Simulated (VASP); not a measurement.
# Al17N16 (a cell with a defect) in VASP: notebook

Al17N16 (a cell with a defect) is run at these levels: PBE, LDA, r2SCAN; tasks: single point.

Program: VASP 6.6.1. These are calculated values, not measurements. Logs are shortened: lines on timing, memory, paths and dates and some standing lists are left out, and cuts for length are marked.

### Step 1. The cell of the first run

The cell holds a defect, 33 atoms: a = 6.260 Å, b = 6.260 Å, c = 10.035 Å, α = 90.00°, β = 90.00°, γ = 120.00°.

### Step 2. Single point, PBE

INCAR reads:

```
SYSTEM = Al17N16
ALGO     = Normal         ! electronic algorithm
EDIFF    = 1E-6           ! SCF threshold, eV
ENCUT    = 520            ! plane-wave cutoff, eV
GGA      = PE             ! functional
GGA_COMPAT= .False.      
ISIF     = 2              ! what is computed and relaxed
ISMEAR   = -1             ! smearing method
LASPH    = .True.         ! aspherical terms in the spheres
LCHARG   = .True.         ! write CHGCAR
LELF     = .True.         ! ELF
LREAL    = Auto         
LVHAR    = .True.       
LWAVE    = .False.        ! write WAVECAR
NBANDS   = 88             ! bands
NELECT   = 130.0        
NELM     = 120            ! most SCF steps
PREC     = Accurate       ! precision mode
SIGMA    = 0.01           ! smearing width, eV
```

KPOINTS reads:

```
Automatic mesh
0
Gamma
  1 1 1
  0.25 0.25 0.25
```

POSCAR reads:

```
Al17N16
1.0
    6.2595139100      0.0000000600      0.0000000000
   -3.1297570100      5.4208980300      0.0000000000
    0.0000000000      0.0000000000     10.0348065900
Al N
17 16
Direct
    0.4196261541      0.2290554015      0.2228477430
    0.1549988768      0.3288790862      0.4995165532
    0.3222269805      0.1608358939      0.7543353160
    0.1670598192      0.3345017707      0.9974278936
    0.3318226851      0.6750973658      0.2509118614
    0.1267877560      0.8134598673      0.4927649532
    0.3216830926      0.6619449325      0.7514412891
    0.1837559221      0.8465394412      0.9902157965
    0.8189165349      0.1745041035      0.2541052463
    0.6260196631      0.2900607895      0.5216497152
    0.8298359945      0.1596606218      0.7570490703
    0.6892060850      0.3552391039      0.9859135711
    0.7589187247      0.6014739507      0.3145882257
    0.6331291877      0.8257592999      0.5149625908
    0.8247695515      0.6635778667      0.7403989238
    0.6694861020      0.8299927309      0.9990249349
    0.0427784995     -0.0431482019      0.2582024852
    0.3228232705      0.1665428819      0.4209134438
    0.1669238798      0.3128985236      0.1933897761
    0.3452529370      0.1854771984      0.9412832141
    0.1604064432      0.3265567772      0.6886534322
    0.3103838721      0.6604612301      0.4384837875
    0.2682484376      0.9034560246      0.1684525740
    0.3333939843      0.6643321752      0.9409877425
    0.1637973016      0.8326909979      0.6866201095
    0.8127420675      0.1573432938      0.4421864996
    0.7346400627      0.3863966716      0.1801440799
    0.8352741252      0.1668094373      0.9457837493
    0.6548515619      0.3136190630      0.7051012829
    0.7672644945      0.6222843402      0.4950497008
    0.6814249850      0.8304699580      0.1960557966
    0.8485190342      0.6853952848      0.9335705592
    0.6542913554      0.8328671626      0.6991942433
```

Potentials or basis: VASP PAW PBE potentials, release 64 (Al, N).

Started as:

```sh
$ cat potpaw_PBE.64/Al/POTCAR potpaw_PBE.64/N/POTCAR > POTCAR
$ mpirun -np 1 vasp_std > vasp.out
```

OUTCAR:

```text
SYSTEM = Al17N16
   EDIFF = 1E-6
   ENCUT = 520
   GGA = PE
   ISIF = 2
   ISMEAR = -1
   LASPH = .True.
   LREAL = Auto
   NELECT = 130.0
   NELM = 120
   PREC = Accurate

 ion  position               nearest neighbor table
   1  0.420  0.229  0.223-  27 1.76  23 1.85  19 1.92  18 2.06  17 2.14  13 2.42   9 2.70  12 2.79
                             4 3.02   5 3.12   8 3.13  10 3.21   5 3.24
   2  0.155  0.329  0.500-  21 1.90  22 1.90  26 1.94  18 1.96  14 3.06   9 3.06  10 3.09   7 3.11
                             5 3.12   6 3.13  11 3.13   3 3.14   6 3.14  17 3.19  10 3.20  14 3.21
   3  0.322  0.161  0.754-  29 1.87  20 1.88  21 1.89  25 1.90  10 2.86   8 2.92   4 3.02  12 3.06
                            11 3.08  15 3.12   7 3.12   2 3.14   7 3.14  15 3.15  11 3.18   6 3.23
   4  0.167  0.335  0.997-  20 1.86  28 1.87  24 1.88  19 1.97   1 3.02   3 3.02  11 3.03   7 3.04
                            12 3.06   8 3.11  16 3.12  16 3.14   5 3.14   8 3.15   9 3.19  12 3.21
   5  0.332  0.675  0.251-  23 1.86  22 1.89  31 1.98  19 2.05  13 3.00   6 3.07   9 3.09  17 3.10
                            14 3.11   1 3.12   2 3.12  16 3.12   8 3.14   4 3.14   9 3.17   1 3.24
   6  0.127  0.813  0.493-  22 1.91  30 1.95  25 1.96  18 2.05  17 2.66  13 2.68  15 2.98   5 3.07
                            10 3.07   2 3.13  14 3.14  14 3.14   2 3.14   7 3.21  10 3.22   3 3.23
   7  0.322  0.662  0.751-  33 1.88  25 1.90  24 1.90  21 1.92  14 2.91   8 2.97   4 3.04   2 3.11
                            11 3.11  15 3.12  16 3.12   3 3.12   3 3.14  15 3.15  11 3.15   6 3.21
   8  0.184  0.847  0.990-  23 1.85  24 1.87  20 1.90  32 1.90   3 2.92   7 2.97  17 3.02  12 3.09
                            16 3.09   4 3.11   1 3.13   5 3.14   4 3.15  16 3.17  15 3.17  12 3.17
   9  0.819  0.175  0.254-  27 1.81  26 1.89  31 1.97  19 1.99  17 2.39   1 2.70  13 2.94   2 3.06
                             5 3.09  16 3.17  10 3.17   5 3.17  12 3.18   4 3.19  14 3.23
  10  0.626  0.290  0.522-  30 1.83  29 1.85  26 1.91  18 1.94  13 2.68   3 2.86  14 2.93  11 2.99
                            15 2.99   6 3.07   2 3.09   9 3.17   2 3.20   1 3.21   6 3.22  14 3.33
  11  0.830  0.160  0.757-  29 1.86  33 1.87  28 1.89  21 1.92  12 2.94  10 2.99  16 3.02   4 3.03
                            14 3.04   3 3.08  15 3.09   7 3.11   2 3.13   7 3.15  15 3.17   3 3.18
  12  0.689  0.355  0.986-  28 1.86  32 1.87  20 1.92  27 1.97   1 2.79  11 2.94  15 2.98  16 3.04
                             3 3.06   4 3.06   8 3.09   8 3.17   9 3.18   4 3.21  16 3.23
  13  0.759  0.601  0.315-  30 1.81  27 1.86  31 2.10  17 2.11   1 2.42  10 2.68   6 2.68  14 2.78
                             9 2.94   5 3.00
  14  0.633  0.826  0.515-  33 1.85  30 1.85  22 1.91  26 1.94  13 2.78   7 2.91  10 2.93  15 2.97
                            11 3.04   2 3.06   5 3.11   6 3.14   6 3.14   2 3.21   9 3.23  10 3.33
  15  0.825  0.664  0.740-  33 1.89  25 1.92  29 1.93  32 1.94  30 2.48  14 2.97   6 2.98  12 2.98
                            10 2.99  11 3.09   3 3.12   7 3.12  16 3.13   7 3.15   3 3.15   8 3.17
  16  0.669  0.830  0.999-  32 1.88  28 1.90  24 1.91  31 1.98  11 3.02  12 3.04   8 3.09   7 3.12
                             5 3.12   4 3.12  15 3.13   4 3.14   8 3.17   9 3.17  12 3.23  17 3.32
  17  0.043  0.957  0.258-  23 1.84  19 2.06  31 2.08  13 2.11   1 2.14  18 2.27   9 2.39   6 2.66
                             8 3.02   5 3.10   2 3.19  16 3.32   4 3.35
  18  0.323  0.167  0.421-  10 1.94   2 1.96   6 2.05   1 2.06  17 2.27
  19  0.167  0.313  0.193-   1 1.92   4 1.97   9 1.99   5 2.05  17 2.06
  20  0.345  0.185  0.941-   4 1.86   3 1.88   8 1.90  12 1.92
  21  0.160  0.327  0.689-   3 1.89   2 1.90  11 1.92   7 1.92
  22  0.310  0.660  0.438-   5 1.89   2 1.90   6 1.91  14 1.91
  23  0.268  0.903  0.168-  17 1.84   8 1.85   1 1.85   5 1.86
  24  0.333  0.664  0.941-   8 1.87   4 1.88   7 1.90  16 1.91
  25  0.164  0.833  0.687-   7 1.90   3 1.90  15 1.92   6 1.96
  26  0.813  0.157  0.442-   9 1.89  10 1.91  14 1.94   2 1.94
  27  0.735  0.386  0.180-   1 1.76   9 1.81  13 1.86  12 1.97
  28  0.835  0.167  0.946-  12 1.86   4 1.87  11 1.89  16 1.90
  29  0.655  0.314  0.705-  10 1.85  11 1.86   3 1.87  15 1.93
  30  0.767  0.622  0.495-  13 1.81  10 1.83  14 1.85   6 1.95  15 2.48
  31  0.681  0.830  0.196-   9 1.97   5 1.98  16 1.98  17 2.08  13 2.10
  32  0.849  0.685  0.934-  12 1.87  16 1.88   8 1.90  15 1.94
  33  0.654  0.833  0.699-  14 1.85  11 1.87   7 1.88  15 1.89

  LATTYP: Found a hexagonal cell.
 ALAT       =     6.2595139100
 C/A-ratio  =     1.6031287308

  Lattice vectors:

 A1 = (   6.2595139100,   0.0000000600,   0.0000000000)
 A2 = (  -3.1297570100,   5.4208980300,   0.0000000000)
 A3 = (   0.0000000000,   0.0000000000,  10.0348065900)

Analysis of symmetry for initial positions (statically):
=====================================================================
 Subroutine PRICEL returns:
 Original cell was already a primitive cell.

 Routine SETGRP: Setting up the symmetry group for a
 hexagonal supercell.

 Subroutine GETGRP returns: Found  1 space group operations
 (whereof  1 operations were pure point group operations)
 out of a pool of 24 trial point group operations.

The static configuration has the point symmetry C_1 .

Analysis of symmetry for dynamics (positions and initial velocities):
[... 115 lines left out ...]
     0.000000000  0.000000000  0.099653141     0.000000000  0.000000000  1.000000000

  Length of vectors
     0.184471279  0.184471279  0.099653141

  Shift w.r.t. Gamma in fractional coordinates (k-lattice)
     0.250000000  0.250000000  0.250000000

 Subroutine IBZKPT returns following result:
 ===========================================

 Found      6 irreducible k-points:

 Following reciprocal coordinates:
            Coordinates               Weight
  0.250000  0.250000  0.250000      2.000000
 -0.250000  0.500000  0.250000      2.000000
  0.500000  0.250000  0.250000      2.000000
 -0.250000 -0.250000  0.250000      2.000000
  0.250000  0.500000  0.250000      2.000000
  0.500000 -0.250000  0.250000      2.000000
   k-points           NKPTS =      6   k-points in BZ     NKDIM =      6   number of bands    NBANDS=     88
   number of dos      NEDOS =    301   number of ions     NIONS =     33
   total plane-waves  NPLWV = 184320
   dimension x,y,z NGX =    48 NGY =   48 NGZ =   80
   dimension x,y,z NGXF=    96 NGYF=   96 NGZF=  160
   ions per type =              17  16
   NGX,Y,Z   is equivalent  to a cutoff of  12.75, 12.75, 13.25 a.u.
   NGXF,Y,Z  is equivalent  to a cutoff of  25.50, 25.50, 26.51 a.u.
 SYSTEM =  Al17N16
   PREC   = accura    normal or accurate (medium, high low for compatibility)
   ISTART =      0    job   : 0-new  1-cont  2-samecut
   ICHARG =      2    charge: 1-file 2-atom 10-const
   ISPIN  =      1    spin polarized calculation?
   LNONCOLLINEAR =      F non collinear calculations
   LSORBIT =      F    spin-orbit coupling
   LASPH  =      T    aspherical Exc in radial PAW
   ENCUT  =  520.0 eV  38.22 Ry    6.18 a.u.  11.64 11.64 18.66*2*pi/ulx,y,z
   NELM   =    120;   NELMIN=  2; NELMDL= -5     # of ELM steps
   EDIFF  = 0.1E-05   stopping-criterion for ELM
   LREAL  =      T    real-space projection
   EDIFFG = 0.1E-04   stopping-criterion for IOM
   NSW    =      0    number of steps for IOM
   IBRION =     -1    ionic relax: 0-MD 1-quasi-New 2-CG
   NFREE  =      0    steps in history (QN), initial steepest desc. (CG)
   ISIF   =      2    stress and relaxation
   ISYM   =      2    0-nonsym 1-usesym 2-fastsym
   POTIM  = 0.5000    time-step for ionic-motion
   TEBEG  =    0.0;   TEEND  =   0.0 temperature during run
   PSTRESS=    0.0 pullay stress
   NELECT =     130.0000    total number of electrons
   NUPDOWN=      -1.0000    fix difference up-down
   EMIN   =  10.00;   EMAX   =-10.00  energy-range for DOS
   EFERMI =   0.00;   METHOD = LEGACY
   ISMEAR =    -1;   SIGMA  =   0.01  broadening in eV -4-tet -1-fermi 0-gaus
   EFERMI_NEDOS =   21; number of points for ismear=-14 and -15
   IALGO  =     38    algorithm
   IMIX   =      4    mixing-type and parameters
     AMIX     =   0.40;   BMIX     =  1.00
     AMIX_MAG =   1.60;   BMIX_MAG =  1.00
  volume/ion in A,a.u.               =      10.32        69.63
  Fermi-wavevector in a.u.,A,eV,Ry     =   1.187633  2.244301 19.190645  1.410473
  Thomas-Fermi vector in A             =   2.323780
   LORBIT       =      0    0 simple, 1 ext, 2 COOP (PROOUT), +10 PAW based schemes
   GGA     = PE    functional components
   LHFCALC =     F    Hartree Fock is set to
   AEXX    =    0.0000 exact exchange contribution
   IVDW    =     0    specifies the selected vdW correction
   LEPSILON=     F    determine dielectric tensor
   LRPA    =     F    only Hartree local field effects (RPA)
 non-spin polarized calculation
  energy-cutoff  :      520.00
  volume of cell :      340.50
 maximum number of plane-waves:      9148
 NGX is ok and might be reduce to    48
   NGX = 23   NGY = 23   NGZ = 37

 number of electron     129.9999999 magnetization

 Free energy of the ion-electron system (eV)
  ---------------------------------------------------
  ext. energy  EPLUGINS =         0.00000000
  ---------------------------------------------------
  free energy    TOTEN  =      -242.68704295 eV

  energy without entropy =     -242.68704295  energy(sigma->0) =     -242.68704295

 E-fermi :   9.2454     XC(G=0): -10.9952

 val. band max:        8.9978962458   @ k =  -0.2500  -0.2500   0.2500
 cond. band min:      10.2128955264   @ k =   0.2500   0.5000   0.2500
 fundamental gap:      1.2149992806
 Fermi energy:         9.2454377159

 k-point     1 :       0.2500    0.2500    0.2500
  band No.  band energies     occupation
      1      -8.6641      2.00000
      2      -8.0462      2.00000
      3      -7.9033      2.00000
      4      -7.6523      2.00000
      5      -7.3364      2.00000
      6      -7.1748      2.00000
[... 469 lines left out ...]
     76      13.2508      0.00000
     77      13.2996      0.00000
 [bands above 77 left out]

------------------------ aborting loop because EDIFF is reached ----------------------------------------

  FORCE on cell =-STRESS in cart. coord.  units (eV):
  Direction    XX          YY          ZZ          XY          YZ          ZX
  --------------------------------------------------------------------------------------
  -------------------------------------------------------------------------------------
  Total        7.8932705      8.5904520      8.2760481      4.3546977     -6.4501775     -7.5739870
  in kB       37.1404118     40.4208778     38.9415050     20.4902726    -30.3501887    -35.6380784
  external PRESSURE =      38.8342648 kB  Pullay stress =       0.0000000 kB

 VOLUME and BASIS-vectors are now :
 -----------------------------------------------------------------------------
  energy-cutoff  :      520.00
  volume of cell :      340.50
      direct lattice vectors                 reciprocal lattice vectors
     6.259513910  0.000000060  0.000000000     0.159756813  0.092235641  0.000000000
    -3.129757010  5.420898030  0.000000000    -0.000000002  0.184471279  0.000000000
     0.000000000  0.000000000 10.034806590     0.000000000  0.000000000  0.099653141

 POSITION                                       TOTAL-FORCE (eV/Angst)
 -----------------------------------------------------------------------------------
      1.90977      1.24169      2.23623         0.105598     -0.230721     -0.145314
     -0.05909      1.78282      5.01255        -0.068612      0.040446      0.020046
      1.51361      0.87187      7.56961         0.097459     -0.040823      0.017728
     -0.00120      1.81330     10.00900        -0.102665      0.034941      0.043901
     -0.03584      3.65963      2.51785         0.067656     -0.090379      0.024540
     -1.75230      4.40968      4.94480        -0.034930      0.117290      0.001085
[... 25 lines left out ...]
      3.16620      3.71546      9.36820         0.184481     -0.157587      0.009756
      1.48887      4.51489      7.01628        -0.246341      0.120424      0.058771
 -----------------------------------------------------------------------------------
    total drift:                                0.001502     -0.002121      0.018004

  FREE ENERGIE OF THE ION-ELECTRON SYSTEM (eV)
  ---------------------------------------------------
  free  energy   TOTEN  =      -242.6870429527 eV

  energy  without entropy=     -242.6870429527  energy(sigma->0) =     -242.68704295
```

Run time: 3.6 min. Hardware: 1 thread of Intel Xeon 6975P-C (Granite Rapids), shared host; peak memory 0.46 GiB.

What came out:

* Free energy: -242.6870 eV
* Largest force: 0.305 eV/Å

Forces on the atoms (eV/Å):
```
Al   0.106 -0.231 -0.145
Al  -0.069  0.040  0.020
Al   0.097 -0.041  0.018
Al  -0.103  0.035  0.044
Al   0.068 -0.090  0.025
Al  -0.035  0.117  0.001
Al   0.151 -0.053  0.020
Al  -0.120  0.131  0.031
Al   0.078 -0.031  0.045
Al  -0.056 -0.020  0.052
Al   0.105 -0.094  0.009
Al  -0.173  0.034 -0.003
Al   0.074 -0.006  0.086
Al  -0.158  0.100 -0.005
Al   0.123 -0.085  0.020
Al  -0.091  0.094  0.011
Al   0.076  0.041 -0.104
N    0.085 -0.100  0.196
N   -0.049  0.286 -0.095
N    0.111 -0.113 -0.031
N   -0.171  0.096 -0.026
N    0.191 -0.066 -0.027
N   -0.231  0.017 -0.036
N    0.205 -0.065 -0.050
N   -0.211  0.103 -0.050
N    0.125 -0.110  0.058
N   -0.225  0.036  0.090
N    0.225 -0.111 -0.015
N   -0.088  0.116  0.049
N    0.092 -0.038 -0.255
N   -0.073  0.047  0.000
N    0.184 -0.158  0.010
N   -0.246  0.120  0.059
```

Caveat: the k points lie up to 0.58 Å⁻¹ apart; the cell carries a net charge on a neutralising background, which shifts energy and pressure; the cell is charged against a uniform background, so pressure and absolute levels hang on convention.

(Continued in part 2 of 4.)
